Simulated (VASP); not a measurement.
Set up this calculation in VASP 6.6.1, as the native input.

```
Task                   : relaxation of cell and atoms
Functional             : PBEsol
Potentials or basis    : VASP PAW PBE potentials, release 64 (Rb_sv, Bi_d)
Cutoff                 : 600 eV
k mesh                 : 8 × 8 × 8
Occupations            : methfessel-paxton, width 0.1 eV
Spin                   : no spin polarisation
Further INCAR settings : ALGO = Normal; EDIFF = 1e-07; IBRION = 2; EDIFFG = -0.005; NSW = 90; ISIF = 3
```

The structure of RbBi2 lies in POSCAR:

```
RbBi2                                   
1.0
   -0.0000000000      4.7560778118      4.7560778118
    4.7560778118      0.0000000000      4.7560778118
    4.7560778118      4.7560778118      0.0000000000
  Rb              Bi            
     2     4
Direct
     0.5000000000000000    0.5000000000000000    0.5000000000000000
     0.7500000000000000    0.7500000000000000    0.7500000000000000
     0.6250000000000000    0.1250000000000000    0.1250000000000000
     0.1250000000000000    0.1250000000000000    0.1250000000000000
     0.1250000000000000    0.1250000000000000    0.6250000000000000
     0.1250000000000000    0.6250000000000000    0.1250000000000000
```

The cell is a database's computed one.

These files were run (other wordings do the same):

INCAR

```
SYSTEM = RbBi2
PREC = Accurate
ENCUT = 600
EDIFF = 1E-7
ISMEAR = 1
SIGMA = 0.1
LREAL = .False.
LASPH = .True.
NELM = 80
ALGO = Normal
ISIF = 3
LWAVE = .False.
LCHARG = .False.
GGA = PS
IBRION = 2
NSW = 90
EDIFFG = -0.005
KPAR = 4
```

KPOINTS

```
regular mesh
0
Gamma
  8 8 8
  0 0 0
```

Potentials or basis: VASP PAW PBE potentials, release 64 (Rb_sv, Bi_d).

Launch:

```sh
$ cat potpaw_PBE.64/Rb_sv/POTCAR potpaw_PBE.64/Bi_d/POTCAR > POTCAR
$ mpirun -np 4 vasp_std > vasp.out
```

It gave:

```yaml
Relaxed_volume: 35.89 Å³/atom
Relaxed_cell: a = 6.728 Å, b = 6.728 Å, c = 6.728 Å, α = 60.00°, β = 60.00°, γ = 60.00°
Space_group_after_relaxing_to_0.05_Å: Fd-3m (No. 227)
Energy_gained_by_relaxing: 0.0 meV/atom
Ionic_steps: 2
Pressure_after_relaxing: 0.0 GPa
Band_gap_on_the_k_mesh: none (metal or under the smearing width)
```

Caveat: the PAW data sets were made with another functional, which shifts forces and pressure a little; spin-orbit coupling is left out, which moves the levels of the heavy elements.

It took 110 s on 4 MPI ranks on Intel(R) Xeon(R) 6975P-C (Granite Rapids), with other jobs on the host, peak memory 0.58 GiB a rank.
